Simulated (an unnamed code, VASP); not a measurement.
# Sc7SbTe12 (a cell with a defect) in VASP and in the unnamed code

```
CELL_PARAMETERS angstrom
0.00000 5.81460 12.30425
4.11115 0.00000 12.30425
4.11115 5.81460 0.00000
ATOMIC_POSITIONS crystal
Sc 0.66965 0.66965 0.83035
Sc 0.83003 0.83003 0.66997
Sc 0.58423 0.58423 0.41577
Sc 0.41782 0.41782 0.58218
Sc 0.50450 0.50450 0.99550
Sc 0.25139 0.25139 0.74861
Sc 0.74915 0.74915 0.25085
Sb 0.99193 0.99193 0.50807
Te 0.49124 0.00893 0.00857
Te 0.00893 0.49124 0.49126
Te 0.74935 0.25255 0.24253
Te 0.25255 0.74935 0.75557
Te 0.83370 0.33793 0.66580
Te 0.33793 0.83370 0.16257
Te 0.17285 0.65123 0.32441
Te 0.65123 0.17285 0.85152
Te 0.41292 0.92235 0.58316
Te 0.92235 0.41292 0.08157
Te 0.08195 0.58631 0.91837
Te 0.58631 0.08195 0.41337
```

Alike in both runs: functional PBE; k mesh 3 × 3 × 3; occupations fermi-dirac, width 0.01 eV; no spin polarisation.

The unnamed code relaxed the structure, and its values are those at the end. VASP's run is a single point on that final structure, the one shown.

|  | VASP | unnamed code |
| --- | --- | --- |
| version | VASP 6.6.1 | unnamed code |
| potentials or method | VASP PAW PBE potentials, release 64 (Sc_sv, Sb, Te) | plane-wave PAW, scalar-relativistic |
| plane-wave cutoff (eV) | 520 | 420 |
| valence electrons in the cell | 154 | 284 |

VASP gave:

```
pressure (GPa)                     : 2.3
rms of the force components (eV/Å) : 0.009
```

Estimate the unnamed code's values.

pressure (GPa): 2.2; rms of the force components (eV/Å): 0.005.

The two sets of potentials don't hold the same shells in valence. The unnamed code warned: «gradients_without_spin_orbit».

Caveats: spin-orbit coupling is left out, which moves the levels of the heavy elements. PBE gaps usually lie below the measured ones, often by a third to a half.

How long it took:

- unnamed code: 14 min of wall time on 1 thread of an Arm Neoverse V2, started by `dft run input.yaml --threads 1 --pin off --max-ram 3072MiB --backend cpu --events-out ev --progress --plain --runs-dir out`.

Each time is that of a single run on a shared host, so it is rough. The unnamed code's time covers its whole relaxation, of 6 steps. The unnamed code was a development build. These times show the scale of the cost.
